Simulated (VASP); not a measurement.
# HgSe (Tiemannite): how cutoff and mesh change the relaxed cell, part 2 of 2

Aim: test the relaxed volume of HgSe (Tiemannite) against cutoff and mesh. The starting structure is a measured crystal structure from the Crystallography Open Database. The first relaxation on each setting starts from this cell expanded by 3 % in volume.

VASP 6.6.1.

Results so far: reference 29.01 Å³ an atom; a cutoff of 230 eV 28.41 Å³ an atom; a 7×7×7 mesh 29.03 Å³ an atom.

### 5. Relaxation with a cutoff of 600 eV

Level of this step: PBEsol; plane waves and PAW (Hg, Se) (VASP).

Against step 2 the input has ENCUT = 600.

Input file INCAR:

```
SYSTEM = HgSe
PREC = Accurate
ENCUT = 600
EDIFF = 1E-06
NELM = 100
ISMEAR = 1
SIGMA = 0.15
LREAL = .FALSE.
ALGO = Normal
GGA = PS
NBANDS = 15
LORBIT = 11
LWAVE = .FALSE.
LCHARG = .FALSE.
KPAR = 4
IBRION = 2
NSW = 50
ISIF = 3
EDIFFG = -0.004
```

Input file POSCAR:

```
HgSe
1.0
    0.0000000000      3.0721207708      3.0721207708
    3.0721207708      0.0000000000      3.0721207708
    3.0721207708      3.0721207708      0.0000000000
Hg Se
1 1
Direct
    0.0000000000      0.0000000000      0.0000000000
    0.7500000000      0.7500000000      0.7500000000
```

Input file KPOINTS:

```
Automatic mesh
0
Gamma
12 12 12
0 0 0
```

The projector-augmented-wave data sets are Hg and Se (PBE family, release 64).

Command:

```console
$ mpirun -np 4 vasp_std
```

The program printed:

```text
[... set-up lines as in an earlier step ...]
 entering main loop
       N       E                     dE             d eps       ncg     rms          rms(c)
DAV:   1     0.119941200710E+03    0.11994E+03   -0.91252E+03  2168   0.119E+03
DAV:   2    -0.341054224584E+00   -0.12028E+03   -0.11204E+03  2426   0.263E+02
DAV:   3    -0.509942028844E+01   -0.47584E+01   -0.47410E+01  2601   0.538E+01
DAV:   4    -0.512167832223E+01   -0.22258E-01   -0.22256E-01  2573   0.375E+00
[...]
DAV:  11    -0.480962951179E+01   -0.87572E-05   -0.53314E-05  2489   0.896E-02    0.297E-02
DAV:  12    -0.480962638899E+01    0.31228E-05   -0.11923E-05  2594   0.498E-02    0.732E-03
DAV:  13    -0.480962644014E+01   -0.51154E-07   -0.62288E-07  1361   0.569E-03
   1 F= -.48096264E+01 E0= -.48097253E+01  d E =-.480963E+01
[...]
N       E                     dE             d eps       ncg     rms          rms(c)
DAV:   1    -0.480972127678E+01   -0.94888E-04   -0.17353E-03  2293   0.483E-01    0.721E-02
DAV:   2    -0.480964299668E+01    0.78280E-04   -0.16754E-04  2307   0.187E-01    0.230E-02
DAV:   3    -0.480963404652E+01    0.89502E-05   -0.21862E-05  2587   0.461E-02    0.230E-02
DAV:   4    -0.480963257867E+01    0.14678E-05   -0.20495E-06  2166   0.123E-02    0.251E-03
DAV:   5    -0.480963237733E+01    0.20135E-06   -0.53623E-07  1143   0.110E-02
   2 F= -.48096324E+01 E0= -.48097316E+01  d E =-.593719E-05
 trial-energy change:   -0.000006  1 .order   -0.000003   -0.000008    0.000002
 step:   0.7788(harm=  0.7788)  dis= 0.00000  next Energy=    -4.809629 (dE=-0.305E-05)
 reached required accuracy - stopping structural energy minimisation
```

The job ended after 31 s (4 MPI ranks of AMD EPYC 7R43, shared host; peak memory 0.91 GiB).

From OUTCAR (step 5):

```text
  Total       -0.0029525     -0.0029525     -0.0029525      0.0000000      0.0000000      0.0000000
  in kB       -0.0815144     -0.0815144     -0.0815144      0.0000000      0.0000000      0.0000000
  external PRESSURE =      -0.0815144 kB  Pullay stress =       0.0000000 kB

 POSITION                                       TOTAL-FORCE (eV/Angst)
 -----------------------------------------------------------------------------------
      0.00000      0.00000      0.00000         0.000000      0.000000     -0.000000
      4.60934      4.60934      4.60934        -0.000000     -0.000000      0.000000
 -----------------------------------------------------------------------------------
    total drift:                               -0.000000     -0.000000     -0.000000

  FREE ENERGIE OF THE ION-ELECTRON SYSTEM (eV)
  ---------------------------------------------------
  free  energy   TOTEN  =        -4.8096323773 eV

  energy  without entropy=       -4.8099301535  energy(sigma->0) =       -4.80973164

[... 2 parts as in an earlier step ...]

[... 2 further parts left out ...]
[key lines of the parts left out:]
E-fermi :   1.3459
```

With a cutoff of 600 eV the cell ends at 29.016 Å³ an atom, +0.01 % from the reference; the bulk modulus is 51.4 GPa against 51.4 GPa.

### 6. Relaxation with an 18×18×18 mesh

Against step 2 the input has an 18×18×18 mesh.

INCAR, as its differences from that of step 5:

```diff
@@ -2,3 +2,3 @@
 PREC = Accurate
-ENCUT = 600
+ENCUT = 450
 EDIFF = 1E-06
```

POSCAR is that of step 5.

Input file KPOINTS:

```
Automatic mesh
0
Gamma
18 18 18
0 0 0
```

Command:

```console
$ mpirun -np 4 vasp_std
```

The program printed:

```text
[... set-up lines as in an earlier step ...]
 entering main loop
       N       E                     dE             d eps       ncg     rms          rms(c)
DAV:   1     0.995475904259E+02    0.99548E+02   -0.78033E+03  5970   0.944E+02
DAV:   2    -0.143858436493E+01   -0.10099E+03   -0.94998E+02  6851   0.236E+02
DAV:   3    -0.510678718919E+01   -0.36682E+01   -0.36561E+01  7026   0.462E+01
DAV:   4    -0.512152818861E+01   -0.14741E-01   -0.14740E-01  7180   0.303E+00
[...]
DAV:  11    -0.480981183185E+01   -0.86401E-05   -0.52204E-05  6851   0.874E-02    0.299E-02
DAV:  12    -0.480980881857E+01    0.30133E-05   -0.11611E-05  7019   0.486E-02    0.733E-03
DAV:  13    -0.480980886591E+01   -0.47341E-07   -0.61670E-07  3612   0.559E-03
   1 F= -.48098089E+01 E0= -.48099468E+01  d E =-.480981E+01
[...]
N       E                     dE             d eps       ncg     rms          rms(c)
DAV:   1    -0.480988000134E+01   -0.71183E-04   -0.12961E-03  6221   0.416E-01    0.624E-02
DAV:   2    -0.480982162923E+01    0.58372E-04   -0.12469E-04  6172   0.160E-01    0.200E-02
DAV:   3    -0.480981492853E+01    0.67007E-05   -0.16208E-05  7061   0.396E-02    0.200E-02
DAV:   4    -0.480981375146E+01    0.11771E-05   -0.14665E-06  3764   0.103E-02    0.202E-03
DAV:   5    -0.480981359007E+01    0.16139E-06   -0.46804E-07  3072   0.960E-03
   2 F= -.48098136E+01 E0= -.48099518E+01  d E =-.472416E-05
 trial-energy change:   -0.000005  1 .order   -0.000002   -0.000006    0.000001
 step:   0.8209(harm=  0.8209)  dis= 0.00000  next Energy=    -4.809811 (dE=-0.240E-05)
 reached required accuracy - stopping structural energy minimisation
```

The job ended after 42 s (4 MPI ranks; peak memory 0.99 GiB; 2.8 min of CPU time).

OUTCAR, selected parts (step 6):

```text
  Total       -0.0019606     -0.0019606     -0.0019606      0.0000000      0.0000000      0.0000000
  in kB       -0.0541341     -0.0541341     -0.0541341      0.0000000      0.0000000      0.0000000
  external PRESSURE =      -0.0541341 kB  Pullay stress =       0.0000000 kB

 POSITION                                       TOTAL-FORCE (eV/Angst)
 -----------------------------------------------------------------------------------
      3.07279      3.07279      0.00000        -0.000000     -0.000000     -0.000000
      4.60918      4.60918      4.60918         0.000000      0.000000      0.000000
 -----------------------------------------------------------------------------------
    total drift:                               -0.000000     -0.000000     -0.000000

  FREE ENERGIE OF THE ION-ELECTRON SYSTEM (eV)
  ---------------------------------------------------
  free  energy   TOTEN  =        -4.8098135901 eV

  energy  without entropy=       -4.8102282513  energy(sigma->0) =       -4.80995181

[... 1 part as in an earlier step ...]

[... 3 further parts left out ...]
[key lines of the parts left out:]
E-fermi :   1.3478
```

With an 18×18×18 mesh the cell ends at 29.013 Å³ an atom, +0.00 % from the reference; the bulk modulus is 51.4 GPa against 51.4 GPa.

### 7. Comparison

```tsv
run	volume (Å³/atom)	change (%)	bulk modulus (GPa)	pressure left (GPa)	core minutes
reference	29.015	-	51.4	-0.01	0.92
a cutoff of 230 eV	28.412	-2.08	55.4	0.01	0.987
a 7×7×7 mesh	29.029	0.05	51.4	-0.02	0.48
a cutoff of 600 eV	29.016	0.01	51.4	-0.01	2.07
an 18×18×18 mesh	29.013	0.0	51.4	-0.01	2.8
```

Core minutes are wall time times ranks, summed over the relaxations behind a row (those for a bulk modulus apart), on shared hosts.

### 8. Outcome

| Quantity | Value |
| --- | --- |
| volume of the reference | 29.01 Å³/atom |
| volume against the reference, a cutoff of 230 eV | -2.08 % |
| volume against the reference, a 7×7×7 mesh | +0.05 % |
| volume against the reference, a cutoff of 600 eV | +0.01 % |
| volume against the reference, an 18×18×18 mesh | +0.00 % |

**Reading.** The volume moves most with a cutoff of 230 eV: -2.08 % against the reference (450 eV, 12×12×12 mesh). On finer settings it changes by +0.01 % with a cutoff of 600 eV and +0.00 % with an 18×18×18 mesh. The relaxations stop with up to 0.02 GPa left, which at the bulk modulus found here is 0.04 % of the volume. A cell that shrinks at the lower cutoff is the usual mark of Pulay stress, the error that a plane-wave basis makes when it is kept while the volume changes. The bulk modulus is more sensitive: it changes by +7.9 % with a cutoff of 230 eV. Further runs on this material are not shown.

[Lines on the potential files, build, host, timing and source positions are cut from VASP's logs without a mark.]

[Logs are printed without paths, hosts, clocks, repeated set-up lines and the standing remarks that a program may print on its own settings, such as how far it seeks lower states.]

[Hosts, paths, dates, database ids (printed as entryN), source tags and the programs' standing remarks are cut or masked in the printed files.]
